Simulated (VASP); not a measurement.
# Cu3Pd (Pm-3m) in VASP: further runs, part 2 of 2

VASP 6.6.1. The steps go on from the part before.

## (3) Single point, r2SCAN (functional r2SCAN, strained and moved within the space group)

Contents of POSCAR:

```
Cu3Pd
1.0
    3.6535152000      0.0000000000      0.0000000000
    0.0000000000      3.6535152000      0.0000000000
    0.0000000000      0.0000000000      3.6535152000
Cu Pd
3 1
Direct
    0.0000000000      0.5000000000      0.5000000000
    0.5000000000      0.0000000000      0.5000000000
    0.5000000000      0.5000000000      0.0000000000
    0.0000000000      0.0000000000      0.0000000000
```

Contents of INCAR.step1:

```
PREC = Accurate
ENCUT = 520
ISMEAR = 0
SIGMA = 0.1
LREAL = False
LASPH = True
NELM = 100
NBANDS = 30
GGA = PE
ALGO = Normal
EDIFF = 1E-4
LWAVE = True
LCHARG = False
```

Contents of INCAR.step2:

```
PREC = Accurate
ENCUT = 520
EDIFF = 1E-6
ISMEAR = 0
SIGMA = 0.1
LREAL = False
LASPH = True
NELM = 100
ALGO = Normal
ISIF = 2
LWAVE = False
LCHARG = False
METAGGA = R2SCAN
LMIXTAU = True
NBANDS = 30
ISTART = 1
```

Contents of KPOINTS:

```
Automatic mesh
0
Gamma
  12 12 12
```

Potentials or basis: VASP PAW PBE potentials, release 64 (Cu, Pd).

Run with:

```
$ cat potpaw_PBE.64/Cu/POTCAR potpaw_PBE.64/Pd/POTCAR > POTCAR
$ cp INCAR.step1 INCAR
$ mpirun -np 1 vasp_std > vasp.out
$ cp INCAR.step2 INCAR
$ mpirun -np 1 vasp_std > vasp.out
```

OUTCAR:

```text
PREC = Accurate
   ENCUT = 520
   EDIFF = 1E-6
   ISMEAR = 0
   LREAL = False
   LASPH = True
   NELM = 100
   ISIF = 2
   METAGGA = R2SCAN
   ISTART = 1

 ion  position               nearest neighbor table
   1  0.000  0.500  0.500-   2 2.58   3 2.58   4 2.58   3 2.58   4 2.58   2 2.58   4 2.58   4 2.58
                             2 2.58   3 2.58   3 2.58   2 2.58
   2  0.500  0.000  0.500-   1 2.58   3 2.58   4 2.58   3 2.58   4 2.58   1 2.58   3 2.58   3 2.58
                             1 2.58   4 2.58   4 2.58   1 2.58
   3  0.500  0.500  0.000-   1 2.58   2 2.58   4 2.58   1 2.58   2 2.58   2 2.58   4 2.58   2 2.58
                             1 2.58   4 2.58   1 2.58   4 2.58
   4  0.000  0.000  0.000-   1 2.58   2 2.58   3 2.58   1 2.58   2 2.58   1 2.58   3 2.58   1 2.58
                             2 2.58   3 2.58   2 2.58   3 2.58

  LATTYP: Found a simple cubic cell.
 ALAT       =     3.6535152000

  Lattice vectors:

 A1 = (   3.6535152000,   0.0000000000,   0.0000000000)
 A2 = (   0.0000000000,   3.6535152000,   0.0000000000)
 A3 = (   0.0000000000,   0.0000000000,   3.6535152000)

Analysis of symmetry for initial positions (statically):
=====================================================================
 Subroutine PRICEL returns:
 Original cell was already a primitive cell.

 Routine SETGRP: Setting up the symmetry group for a
 simple cubic supercell.

 Subroutine GETGRP returns: Found 48 space group operations
 (whereof 48 operations were pure point group operations)
 out of a pool of 48 trial point group operations.

The static configuration has the point symmetry O_h .

Analysis of symmetry for dynamics (positions and initial velocities):
=====================================================================
 Subroutine PRICEL returns:
 Original cell was already a primitive cell.

 Routine SETGRP: Setting up the symmetry group for a
 simple cubic supercell.

 Subroutine GETGRP returns: Found 48 space group operations
 (whereof 48 operations were pure point group operations)
 out of a pool of 48 trial point group operations.

The dynamic configuration has the point symmetry O_h .

 Subroutine INISYM returns: Found 48 space group operations
 (whereof 48 operations are pure point group operations),
 and found     1 'primitive' translations

----------------------------------------------------------------------------------------

                                     Primitive cell

  volume of cell :      48.7678

  direct lattice vectors                    reciprocal lattice vectors
     3.653515200  0.000000000  0.000000000     0.273709002  0.000000000  0.000000000
     0.000000000  3.653515200  0.000000000     0.000000000  0.273709002  0.000000000
     0.000000000  0.000000000  3.653515200     0.000000000  0.000000000  0.273709002

  length of vectors
     3.653515200  3.653515200  3.653515200     0.273709002  0.273709002  0.273709002

  position of ions in fractional coordinates (direct lattice)
     0.000000000  0.500000000  0.500000000
     0.500000000  0.000000000  0.500000000
     0.500000000  0.500000000  0.000000000
     0.000000000  0.000000000  0.000000000

  ion indices of the primitive-cell ions
   primitive index   ion index
                 1           1
                 2           2
                 3           3
                 4           4

----------------------------------------------------------------------------------------

[... 21 lines left out ...]

 Found     84 irreducible k-points:

 Following reciprocal coordinates:
            Coordinates               Weight
  0.000000  0.000000  0.000000      1.000000
  0.083333  0.000000  0.000000      6.000000
  0.166667  0.000000  0.000000      6.000000
  0.250000  0.000000  0.000000      6.000000
  0.333333  0.000000  0.000000      6.000000
  0.416667  0.000000  0.000000      6.000000
[... 16 lines left out ...]
  0.333333  0.333333  0.000000     12.000000
  0.416667  0.333333  0.000000     24.000000
 [... further k-points ...]
   k-points           NKPTS =     84   k-points in BZ     NKDIM =     84   number of bands    NBANDS=     30
   number of dos      NEDOS =    301   number of ions     NIONS =      4
   total plane-waves  NPLWV =  21952
   dimension x,y,z NGX =    28 NGY =   28 NGZ =   28
   dimension x,y,z NGXF=    56 NGYF=   56 NGZF=   56
   ions per type =               3   1
   NGX,Y,Z   is equivalent  to a cutoff of  12.74, 12.74, 12.74 a.u.
   NGXF,Y,Z  is equivalent  to a cutoff of  25.48, 25.48, 25.48 a.u.
 SYSTEM =  unknown system
   PREC   = accura    normal or accurate (medium, high low for compatibility)
   ISTART =      1    job   : 0-new  1-cont  2-samecut
   ICHARG =      0    charge: 1-file 2-atom 10-const
   ISPIN  =      1    spin polarized calculation?
   LNONCOLLINEAR =      F non collinear calculations
   LSORBIT =      F    spin-orbit coupling
   LASPH  =      T    aspherical Exc in radial PAW
   ENCUT  =  520.0 eV  38.22 Ry    6.18 a.u.   6.79  6.79  6.79*2*pi/ulx,y,z
   NELM   =    100;   NELMIN=  2; NELMDL=  0     # of ELM steps
   EDIFF  = 0.1E-05   stopping-criterion for ELM
   LREAL  =      F    real-space projection
   EDIFFG = 0.1E-04   stopping-criterion for IOM
   NSW    =      0    number of steps for IOM
   IBRION =     -1    ionic relax: 0-MD 1-quasi-New 2-CG
   NFREE  =      0    steps in history (QN), initial steepest desc. (CG)
   ISIF   =      2    stress and relaxation
   ISYM   =      2    0-nonsym 1-usesym 2-fastsym
   POTIM  = 0.5000    time-step for ionic-motion
   TEBEG  =    0.0;   TEEND  =   0.0 temperature during run
   PSTRESS=    0.0 pullay stress
   NELECT =      43.0000    total number of electrons
   NUPDOWN=      -1.0000    fix difference up-down
   EMIN   =  10.00;   EMAX   =-10.00  energy-range for DOS
   EFERMI =   0.00;   METHOD = LEGACY
   ISMEAR =     0;   SIGMA  =   0.10  broadening in eV -4-tet -1-fermi 0-gaus
   EFERMI_NEDOS =   21; number of points for ismear=-14 and -15
   IALGO  =     38    algorithm
   IMIX   =      4    mixing-type and parameters
     AMIX     =   0.40;   BMIX     =  1.00
     AMIX_MAG =   1.60;   BMIX_MAG =  1.00
  volume/ion in A,a.u.               =      12.19        82.28
  Fermi-wavevector in a.u.,A,eV,Ry     =   1.569833  2.966554 33.529858  2.464375
  Thomas-Fermi vector in A             =   2.671656
   LORBIT       =      0    0 simple, 1 ext, 2 COOP (PROOUT), +10 PAW based schemes
   METAGGA = R2SCAN    functional components
   LHFCALC =     F    Hartree Fock is set to
   AEXX    =    0.0000 exact exchange contribution
   IVDW    =     0    specifies the selected vdW correction
   LEPSILON=     F    determine dielectric tensor
   LRPA    =     F    only Hartree local field effects (RPA)
 non-spin polarized calculation
 Gauss-broadening in eV      SIGMA  =   0.10
  energy-cutoff  :      520.00
  volume of cell :       48.77
 maximum number of plane-waves:      1357
 NGX is ok and might be reduce to    28
   NGX = 13   NGY = 13   NGZ = 13

 number of electron      43.0000051 magnetization

 Free energy of the ion-electron system (eV)
  ---------------------------------------------------
  ext. energy  EPLUGINS =         0.00000000
  ---------------------------------------------------
  free energy    TOTEN  =       -55.83943247 eV

  energy without entropy =      -55.83298271  energy(sigma->0) =      -55.83620759

 E-fermi :   8.3103     XC(G=0): -14.0308

 val. band max:        8.2969414390   @ k =   0.5000   0.5000   0.3333
 cond. band min:       8.3392888409   @ k =   0.5000   0.5000   0.2500
 fundamental gap:      0.0423474018
 Fermi energy:         8.3102949168

 k-point     1 :       0.0000    0.0000    0.0000
  band No.  band energies     occupation
      1      -0.7445      2.00000
      2       2.7951      2.00000
      3       2.7951      2.00000
      4       3.5810      2.00000
      5       3.5810      2.00000
      6       3.5810      2.00000
[... 781 lines left out ...]
     29      20.9765      0.00000
     30      21.9012      0.00000

 [... further k-points ...]
[... 5 lines left out ...]
  --------------------------------------------------------------------------------------
  -------------------------------------------------------------------------------------
  Total        1.0771454      1.0771454      1.0771454     -0.0000000     -0.0000000     -0.0000000
  in kB       35.3876856     35.3876856     35.3876856     -0.0000000     -0.0000000     -0.0000000
  external PRESSURE =      35.3876856 kB  Pullay stress =       0.0000000 kB

 VOLUME and BASIS-vectors are now :
 -----------------------------------------------------------------------------
  energy-cutoff  :      520.00
  volume of cell :       48.77
      direct lattice vectors                 reciprocal lattice vectors
     3.653515200  0.000000000  0.000000000     0.273709002  0.000000000  0.000000000
     0.000000000  3.653515200  0.000000000     0.000000000  0.273709002  0.000000000
     0.000000000  0.000000000  3.653515200     0.000000000  0.000000000  0.273709002

 POSITION                                       TOTAL-FORCE (eV/Angst)
 -----------------------------------------------------------------------------------
      0.00000      1.82676      1.82676         0.000000      0.000000      0.000000
      1.82676      0.00000      1.82676         0.000000      0.000000      0.000000
      1.82676      1.82676      0.00000         0.000000      0.000000      0.000000
      0.00000      0.00000      0.00000         0.000000      0.000000      0.000000
 -----------------------------------------------------------------------------------
    total drift:                                0.000000      0.000000      0.000000

  FREE ENERGIE OF THE ION-ELECTRON SYSTEM (eV)
  ---------------------------------------------------
  free  energy   TOTEN  =       -55.8394324747 eV

  energy  without entropy=      -55.8329827061  energy(sigma->0) =      -55.83620759
```

Run time: 5.4 min. Hardware: 1 thread of Intel Xeon Platinum 8259CL at 2.50GHz (Skylake/Cascade Lake), shared host; peak memory 0.24 GiB.

What came out:

* Free energy: -55.8394 eV
* Pressure: 3.5 GPa
* Band gap on the k mesh: none (metal or under the smearing width)

Caveat: the PAW data sets were made with another functional, which shifts forces and pressure a little.

## (4) Single point, PBE

Contents of INCAR:

```
PREC = Accurate ; ENCUT = 520
EDIFF = 1E-7 ; ISMEAR = 0
SIGMA = 0.1 ; LREAL = False
LASPH = True ; NELM = 100
ALGO = Normal ; ISIF = 2
LWAVE = False ; LCHARG = True
GGA = PE ; LELF = True
LVHAR = True ; NBANDS = 30
```

Contents of KPOINTS:

```
regular mesh
0
Gamma
  6 6 6
```

Contents of POSCAR:

```
Cu3Pd
1.0
    3.7220000000      0.0000000000      0.0000000000
    0.0000000000      3.7220000000      0.0000000000
    0.0000000000      0.0000000000      3.7220000000
Cu Pd
3 1
Direct
    0.0000000000      0.5000000000      0.5000000000
    0.5000000000      0.0000000000      0.5000000000
    0.5000000000      0.5000000000      0.0000000000
    0.0000000000      0.0000000000      0.0000000000
```

Run with:

```
$ cat potpaw_PBE.64/Cu/POTCAR potpaw_PBE.64/Pd/POTCAR > POTCAR
$ mpirun -np 1 vasp_std > vasp.out
```

It took 30 s on 1 thread of Intel Xeon Platinum 8259CL at 2.50GHz (Skylake/Cascade Lake), shared host; peak memory 0.17 GiB.

Results (log left out):

```
Free energy            : -16.8221 eV
Pressure               : 0.0 GPa
Band gap on the k mesh : none (metal or under the smearing width)
```

Levels at points of the mesh, in eV from the Fermi level:
| k point | band 19 | band 20 | band 21 | band 22 | band 23 | band 24 |
| --- | --- | --- | --- | --- | --- | --- |
| (0.00, 0.00, 0.00) | -0.43 | -0.43 | -0.43 | 2.13 | 2.13 | 2.13 |
| (0.50, 0.00, 0.00) | -1.46 | -1.19 | -1.18 | -0.45 | 6.90 | 6.90 |
| (0.50, 0.50, 0.00) | -1.56 | -1.56 | 0.02 | 0.02 | 1.07 | 1.18 |
| (0.50, 0.50, 0.50) | -0.75 | -0.75 | -0.70 | -0.05 | -0.05 | -0.05 |

## (5) Single point, PBE (strained and moved within the space group)

Contents of INCAR:

```
PREC = Accurate
ENCUT = 520
EDIFF = 1E-7
ISMEAR = 0
SIGMA = 0.1
LREAL = False
LASPH = True
NELM = 100
ALGO = Normal
ISIF = 2
LWAVE = False
LCHARG = True
GGA = PE
LELF = True
LVHAR = True
NBANDS = 30
```

Contents of KPOINTS:

```
regular mesh
0
Gamma
  12 12 12
```

Contents of POSCAR:

```
Cu3Pd
1.0
    3.5862958800      0.0000000000      0.0000000000
    0.0000000000      3.5862958800      0.0000000000
    0.0000000000      0.0000000000      3.5862958800
Cu Pd
3 1
Direct
    0.0000000000      0.5000000000      0.5000000000
    0.5000000000      0.0000000000      0.5000000000
    0.5000000000      0.5000000000      0.0000000000
    0.0000000000      0.0000000000      0.0000000000
```

Run with:

```
$ cat potpaw_PBE.64/Cu/POTCAR potpaw_PBE.64/Pd/POTCAR > POTCAR
$ mpirun -np 1 vasp_std > vasp.out
```

Run time: 2 min. Hardware: 1 thread of Intel Xeon Platinum 8259CL at 2.50GHz (Skylake/Cascade Lake), shared host; peak memory 0.23 GiB.

The run converged. Its results:

| Quantity | Value |
| --- | --- |
| Free energy | -16.4797 eV |
| Pressure | 21.9 GPa |
| Band gap on the k mesh | none (metal or under the smearing width) |

Levels at points of the mesh, in eV from the Fermi level:
| k point | band 19 | band 20 | band 21 | band 22 | band 23 | band 24 |
| --- | --- | --- | --- | --- | --- | --- |
| (0.00, 0.00, 0.00) | -0.40 | -0.40 | -0.40 | 2.07 | 2.07 | 2.07 |
| (0.50, 0.00, 0.00) | -1.64 | -1.29 | -1.27 | -0.43 | 7.38 | 7.38 |
| (0.50, 0.50, 0.00) | -1.74 | -1.74 | 0.08 | 0.08 | 1.26 | 1.38 |
| (0.50, 0.50, 0.50) | -0.94 | -0.79 | -0.79 | -0.31 | -0.31 | -0.31 |

Caveat: so large a pressure means that the cell lies far from this level's equilibrium, or that cutoff or potentials fall short.

## (6) Summary

```tsv
level	potentials or basis	cell	k mesh	gap on the mesh (eV)	pressure (GPa)
PBE	VASP PAW PBE potentials, release 64 (Cu, Mo_sv)	Pd replaced by Mo, lengths x 1.017, strained and moved within the space group	12 × 12 × 12	none	-14.5
r2SCAN	VASP PAW PBE potentials, release 64 (Cu, Pd)	functional r2SCAN, strained and moved within the space group	12 × 12 × 12	none	3.5
PBE	VASP PAW PBE potentials, release 64 (Cu, Pd)	as given	6 × 6 × 6	none	0.0
PBE	VASP PAW PBE potentials, release 64 (Cu, Pd)	strained and moved within the space group	12 × 12 × 12	none	21.9
```

Alike in all rows: task single point; no spin polarisation; cutoff (eV) 520; smearing gaussian 0.1 eV.

Caveats: the PAW data sets were made with another functional, which shifts forces and pressure a little (some runs); so large a pressure means that the cell lies far from this level's equilibrium, or that cutoff or potentials fall short (some runs).

Total energies depend on the potentials used, so only differences within one code and one set of settings carry meaning.
